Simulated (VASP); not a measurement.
# TePd (P6_3/mmc) in VASP: a series of runs

Runs on TePd. Level: r2SCAN. Tasks: single point.

Program: VASP 6.6.1. These are calculated values, not measurements. Logs are shortened: lines on timing, memory, paths and dates and some standing lists are left out, and cuts for length are marked.

### 1 The cell of the first run

It takes space group P6_3/mmc (No. 194, hexagonal). Conventional cell: a = 4.067 Å, b = 4.067 Å, c = 5.556 Å, α = 90.00°, β = 90.00°, γ = 120.00°. Within 3.7 Å of Te (site symmetry -6m2) lie 6 Pd at 2.73 Å and 6 Te at 3.64 Å. Within 3.6 Å of Pd (site symmetry -3m) lie 6 Te at 2.73 Å and 2 Pd at 2.78 Å.

### 2 Single point, r2SCAN

POSCAR reads:

```
TePd
1.0
    4.0673394820      0.0000000000      0.0000000000
   -2.0336697410      3.5224192398      0.0000000000
    0.0000000000      0.0000000000      5.5561144500
Te Pd
2 2
Direct
    0.3333333333      0.6666666667      0.2500000000
    0.6666666667      0.3333333333      0.7500000000
    0.0000000000      0.0000000000      0.0000000000
    0.0000000000      0.0000000000      0.5000000000
```

INCAR.step1 reads:

```
PREC = Accurate
ENCUT = 520
ISMEAR = 1
SIGMA = 0.05
LREAL = False
LASPH = True
NELM = 80
NBANDS = 24
GGA = PE
ALGO = Normal
EDIFF = 1E-4
LWAVE = True
LCHARG = False
```

INCAR.step2 reads:

```
PREC = Accurate
ENCUT = 520
EDIFF = 1E-6
ISMEAR = 1
SIGMA = 0.05
LREAL = False
LASPH = True
NELM = 80
ALGO = Normal
ISIF = 2
LWAVE = False
LCHARG = False
METAGGA = R2SCAN
LMIXTAU = True
NBANDS = 24
ISTART = 1
```

KPOINTS reads:

```
regular mesh
0
Gamma
  8 8 5
```

Potentials or basis: VASP PAW PBE potentials, release 64 (Te, Pd).

Run with:

```bash
$ cat potpaw_PBE.64/Te/POTCAR potpaw_PBE.64/Pd/POTCAR > POTCAR
$ cp INCAR.step1 INCAR
$ mpirun -np 1 vasp_std > vasp.out
$ cp INCAR.step2 INCAR
$ mpirun -np 1 vasp_std > vasp.out
```

OUTCAR:

```text
PREC = Accurate
   ENCUT = 520
   EDIFF = 1E-6
   ISMEAR = 1
   LREAL = False
   LASPH = True
   NELM = 80
   ISIF = 2
   METAGGA = R2SCAN
   ISTART = 1

 ion  position               nearest neighbor table
   1  0.333  0.667  0.250-   3 2.73   4 2.73   3 2.73   4 2.73   3 2.73   4 2.73   2 3.64   2 3.64
                             2 3.64   2 3.64   2 3.64   2 3.64
   2  0.667  0.333  0.750-   3 2.73   4 2.73   3 2.73   4 2.73   3 2.73   4 2.73   1 3.64   1 3.64
                             1 3.64   1 3.64   1 3.64   1 3.64
   3  0.000  0.000  0.000-   1 2.73   2 2.73   2 2.73   1 2.73   2 2.73   1 2.73   4 2.78   4 2.78

   4  0.000  0.000  0.500-   1 2.73   2 2.73   2 2.73   1 2.73   2 2.73   1 2.73   3 2.78   3 2.78

  LATTYP: Found a hexagonal cell.
 ALAT       =     4.0673394820
 C/A-ratio  =     1.3660316466

  Lattice vectors:

 A1 = (   4.0673394820,   0.0000000000,   0.0000000000)
 A2 = (  -2.0336697410,   3.5224192398,   0.0000000000)
 A3 = (   0.0000000000,   0.0000000000,   5.5561144500)

Analysis of symmetry for initial positions (statically):
=====================================================================
 Subroutine PRICEL returns:
 Original cell was already a primitive cell.

 Routine SETGRP: Setting up the symmetry group for a
 hexagonal supercell.

 Subroutine GETGRP returns: Found 24 space group operations
 (whereof 12 operations were pure point group operations)
 out of a pool of 24 trial point group operations.

The static configuration has the point symmetry D_3d.
 The point group associated with its full space group is D_6h.

Analysis of symmetry for dynamics (positions and initial velocities):
=====================================================================
 Subroutine PRICEL returns:
 Original cell was already a primitive cell.

 Routine SETGRP: Setting up the symmetry group for a
 hexagonal supercell.

 Subroutine GETGRP returns: Found 24 space group operations
 (whereof 12 operations were pure point group operations)
 out of a pool of 24 trial point group operations.

The dynamic configuration has the point symmetry D_3d.
 The point group associated with its full space group is D_6h.

 Subroutine INISYM returns: Found 24 space group operations
 (whereof 12 operations are pure point group operations),
 and found     1 'primitive' translations

----------------------------------------------------------------------------------------

                                     Primitive cell

  volume of cell :      79.6018

  direct lattice vectors                    reciprocal lattice vectors
     4.067339482  0.000000000  0.000000000     0.245860963  0.141947896  0.000000000
    -2.033669741  3.522419240  0.000000000     0.000000000  0.283895792  0.000000000
     0.000000000  0.000000000  5.556114450     0.000000000  0.000000000  0.179981894

  length of vectors
     4.067339482  4.067339415  5.556114450     0.283895787  0.283895792  0.179981894

  position of ions in fractional coordinates (direct lattice)
     0.333333333  0.666666667  0.250000000
     0.666666667  0.333333333  0.750000000
     0.000000000  0.000000000  0.000000000
     0.000000000  0.000000000  0.500000000

  ion indices of the primitive-cell ions
   primitive index   ion index
                 1           1
                 2           2
                 3           3
                 4           4

----------------------------------------------------------------------------------------

 KPOINTS: regular mesh

Automatic generation of k-mesh.
 Grid dimensions read from file:
 generate k-points for:    8    8    5

 Generating k-lattice:

  Cartesian coordinates                     Fractional coordinates (reciprocal lattice)
     0.030732620  0.017743487  0.000000000     0.125000000  0.000000000  0.000000000
     0.000000000  0.035486974  0.000000000     0.000000000  0.125000000  0.000000000
     0.000000000  0.000000000  0.035996379     0.000000000  0.000000000  0.200000000

  Length of vectors
     0.035486973  0.035486974  0.035996379

  Shift w.r.t. Gamma in fractional coordinates (k-lattice)
     0.000000000  0.000000000  0.000000000

 Subroutine IBZKPT returns following result:
 ===========================================

 Found     30 irreducible k-points:

 Following reciprocal coordinates:
            Coordinates               Weight
  0.000000  0.000000  0.000000      1.000000
  0.125000 -0.000000  0.000000      6.000000
  0.250000 -0.000000  0.000000      6.000000
  0.375000 -0.000000  0.000000      6.000000
  0.500000 -0.000000  0.000000      3.000000
  0.125000  0.125000  0.000000      6.000000
[... 16 lines left out ...]
  0.250000 -0.000000  0.400000     12.000000
  0.375000 -0.000000  0.400000     12.000000
 [... further k-points ...]
   k-points           NKPTS =     30   k-points in BZ     NKDIM =     30   number of bands    NBANDS=     24
   number of dos      NEDOS =    301   number of ions     NIONS =      4
   total plane-waves  NPLWV =  37800
   dimension x,y,z NGX =    30 NGY =   30 NGZ =   42
   dimension x,y,z NGXF=    60 NGYF=   60 NGZF=   84
   ions per type =               2   2
   NGX,Y,Z   is equivalent  to a cutoff of  12.26, 12.26, 12.57 a.u.
   NGXF,Y,Z  is equivalent  to a cutoff of  24.52, 24.52, 25.13 a.u.
 SYSTEM =  unknown system
   PREC   = accura    normal or accurate (medium, high low for compatibility)
   ISTART =      1    job   : 0-new  1-cont  2-samecut
   ICHARG =      0    charge: 1-file 2-atom 10-const
   ISPIN  =      1    spin polarized calculation?
   LNONCOLLINEAR =      F non collinear calculations
   LSORBIT =      F    spin-orbit coupling
   LASPH  =      T    aspherical Exc in radial PAW
   ENCUT  =  520.0 eV  38.22 Ry    6.18 a.u.   7.56  7.56 10.33*2*pi/ulx,y,z
   NELM   =     80;   NELMIN=  2; NELMDL=  0     # of ELM steps
   EDIFF  = 0.1E-05   stopping-criterion for ELM
   LREAL  =      F    real-space projection
[... 7 lines left out ...]
   TEBEG  =    0.0;   TEEND  =   0.0 temperature during run
   PSTRESS=    0.0 pullay stress
   NELECT =      32.0000    total number of electrons
   NUPDOWN=      -1.0000    fix difference up-down
   EMIN   =  10.00;   EMAX   =-10.00  energy-range for DOS
   EFERMI =   0.00;   METHOD = LEGACY
   ISMEAR =     1;   SIGMA  =   0.05  broadening in eV -4-tet -1-fermi 0-gaus
   EFERMI_NEDOS =   21; number of points for ismear=-14 and -15
   IALGO  =     38    algorithm
   IMIX   =      4    mixing-type and parameters
     AMIX     =   0.40;   BMIX     =  1.00
     AMIX_MAG =   1.60;   BMIX_MAG =  1.00
  volume/ion in A,a.u.               =      19.90       134.29
  Fermi-wavevector in a.u.,A,eV,Ry     =   1.208233  2.283229 19.862144  1.459826
  Thomas-Fermi vector in A             =   2.343847
   LORBIT       =      0    0 simple, 1 ext, 2 COOP (PROOUT), +10 PAW based schemes
   METAGGA = R2SCAN    functional components
   LHFCALC =     F    Hartree Fock is set to
   AEXX    =    0.0000 exact exchange contribution
   IVDW    =     0    specifies the selected vdW correction
   LEPSILON=     F    determine dielectric tensor
   LRPA    =     F    only Hartree local field effects (RPA)
 non-spin polarized calculation
 Methfessel and Paxton  Order N= 1 SIGMA  =   0.05
  energy-cutoff  :      520.00
  volume of cell :       79.60
 maximum number of plane-waves:      2165
   NGX = 15   NGY = 15   NGZ = 21

 number of electron      32.0000000 magnetization

 Free energy of the ion-electron system (eV)
  ---------------------------------------------------
  ext. energy  EPLUGINS =         0.00000000
  ---------------------------------------------------
  free energy    TOTEN  =       -97.89800401 eV

  energy without entropy =      -97.89763464  energy(sigma->0) =      -97.89788088

 E-fermi :  10.2503     XC(G=0): -12.1453

 val. band max:       10.2417639559   @ k =   0.1250   0.1250   0.2000
 cond. band min:      10.2634539128   @ k =   0.5000  -0.0000   0.4000
 fundamental gap:      0.0216899569
 Fermi energy:        10.2503292118

 k-point     1 :       0.0000    0.0000    0.0000
  band No.  band energies     occupation
      1      -4.4024      2.00000
      2      -1.5573      2.00000
      3       2.7946      2.00000
      4       3.9333      2.00000
      5       3.9333      2.00000
      6       5.0160      2.00000
[... 16 lines left out ...]
     23      18.8089      0.00000
     24      18.8089      0.00000

 k-point     2 :       0.1250   -0.0000    0.0000
  band No.  band energies     occupation
      1      -4.2388      2.00000
      2      -1.6322      2.00000
      3       3.0108      2.00000
      4       3.9923      2.00000
      5       4.1051      2.00000
      6       4.9627      2.00000
[... 16 lines left out ...]
     23      17.2611      0.00000
     24      17.7954      0.00000

 k-point     3 :       0.2500   -0.0000    0.0000
  band No.  band energies     occupation
      1      -3.7795      2.00000
      2      -1.8247      2.00000
      3       3.6196      2.00000
      4       4.1160      2.00000
      5       4.2898      2.00000
      6       4.6641      2.00000
[... 16 lines left out ...]
     23      16.9054      0.00000
     24      17.9721      0.00000

 k-point     4 :       0.3750   -0.0000    0.0000
  band No.  band energies     occupation
      1      -3.1386      2.00000
      2      -2.0980      2.00000
      3       3.2432      2.00000
      4       4.1813      2.00000
      5       4.3919      2.00000
      6       5.0609      2.00000
[... 16 lines left out ...]
     23      18.6441      0.00000
     24      19.8173      0.00000

 k-point     5 :       0.5000   -0.0000    0.0000
  band No.  band energies     occupation
      1      -2.6001      2.00000
      2      -2.4402      2.00000
      3       2.7339      2.00000
      4       4.1835      2.00000
      5       4.6689      2.00000
      6       5.1095      2.00000
[... 16 lines left out ...]
     23      19.9835      0.00000
     24      20.8529      0.00000

 k-point     6 :       0.1250    0.1250    0.0000
  band No.  band energies     occupation
      1      -3.9270      2.00000
      2      -1.7627      2.00000
      3       3.4257      2.00000
      4       4.0554      2.00000
      5       4.4105      2.00000
      6       4.7404      2.00000
[... 16 lines left out ...]
     23      17.2837      0.00000
     24      17.2911      0.00000
[... 379 lines left out ...]
 k-point    21 :       0.0000    0.0000    0.4000
  band No.  band energies     occupation
      1      -3.7119      2.00000
      2      -2.9223      2.00000
      3       4.5495      2.00000
      4       4.5495      2.00000
      5       4.7803      2.00000
      6       5.2523      2.00000
[... 16 lines left out ...]
     23      16.7929      0.00000
     24      16.7929      0.00000

 k-point    22 :       0.1250   -0.0000    0.4000
  band No.  band energies     occupation
      1      -3.5784      2.00000
      2      -2.8378      2.00000
      3       4.0207      2.00000
      4       4.5814      2.00000
      5       4.7694      2.00000
      6       5.2315      2.00000
[... 16 lines left out ...]
     23      16.6733      0.00000
     24      17.1229      0.00000

 k-point    23 :       0.2500   -0.0000    0.4000
  band No.  band energies     occupation
      1      -3.2186      2.00000
      2      -2.6314      2.00000
      3       3.5583      2.00000
      4       3.9846      2.00000
      5       4.6401      2.00000
      6       5.1867      2.00000
[... 16 lines left out ...]
     23      17.7528      0.00000
     24      18.2293      0.00000

 k-point    24 :       0.3750   -0.0000    0.4000
  band No.  band energies     occupation
      1      -2.7694      2.00000
      2      -2.4407      2.00000
      3       3.1995      2.00000
      4       3.4448      2.00000
      5       4.6576      2.00000
      6       5.1708      2.00000
[... 16 lines left out ...]
     23      18.4348      0.00000
     24      19.9198      0.00000

 [... further k-points ...]
[... 5 lines left out ...]
  --------------------------------------------------------------------------------------
  -------------------------------------------------------------------------------------
  Total        5.8990256      5.8990254      6.1106787      0.0000000      0.0000000      0.0000000
  in kB      118.7321178    118.7321126    122.9921465      0.0000000      0.0000000      0.0000000
  external PRESSURE =     120.1521256 kB  Pullay stress =       0.0000000 kB

 VOLUME and BASIS-vectors are now :
 -----------------------------------------------------------------------------
  energy-cutoff  :      520.00
  volume of cell :       79.60
      direct lattice vectors                 reciprocal lattice vectors
     4.067339482  0.000000000  0.000000000     0.245860963  0.141947896  0.000000000
    -2.033669741  3.522419240  0.000000000     0.000000000  0.283895792  0.000000000
     0.000000000  0.000000000  5.556114450     0.000000000  0.000000000  0.179981894

 POSITION                                       TOTAL-FORCE (eV/Angst)
 -----------------------------------------------------------------------------------
     -0.00000      2.34828      1.38903         0.000000      0.000000      0.000000
      2.03367      1.17414      4.16709        -0.000000     -0.000000      0.000000
      0.00000      0.00000      0.00000         0.000000      0.000000      0.000000
      0.00000      0.00000      2.77806         0.000000      0.000000      0.000000
 -----------------------------------------------------------------------------------
    total drift:                               -0.000000      0.000000      0.000000

  FREE ENERGIE OF THE ION-ELECTRON SYSTEM (eV)
  ---------------------------------------------------
  free  energy   TOTEN  =       -97.8980040073 eV

  energy  without entropy=      -97.8976346381  energy(sigma->0) =      -97.89788088
```

It took 3 min on 1 thread of Intel Xeon Platinum 8488C (Sapphire Rapids), shared host; peak memory 0.22 GiB.

Results:

| Property | Result |
| --- | --- |
| Free energy | -97.8980 eV |
| Pressure | 12.0 GPa |
| Band gap on the k mesh | zero (bands 16 and 17 overlap by 1.34 eV) |

Stress tensor (GPa, compression positive):
```
11.87  0.00  0.00
 0.00 11.87  0.00
 0.00  0.00 12.30
```

Caveat: the cell stands under pressure; the PAW data sets were made with another functional, which shifts forces and pressure a little; spin-orbit coupling is left out, which moves the levels of the heavy elements.

(Continued in part 2 of 3.)
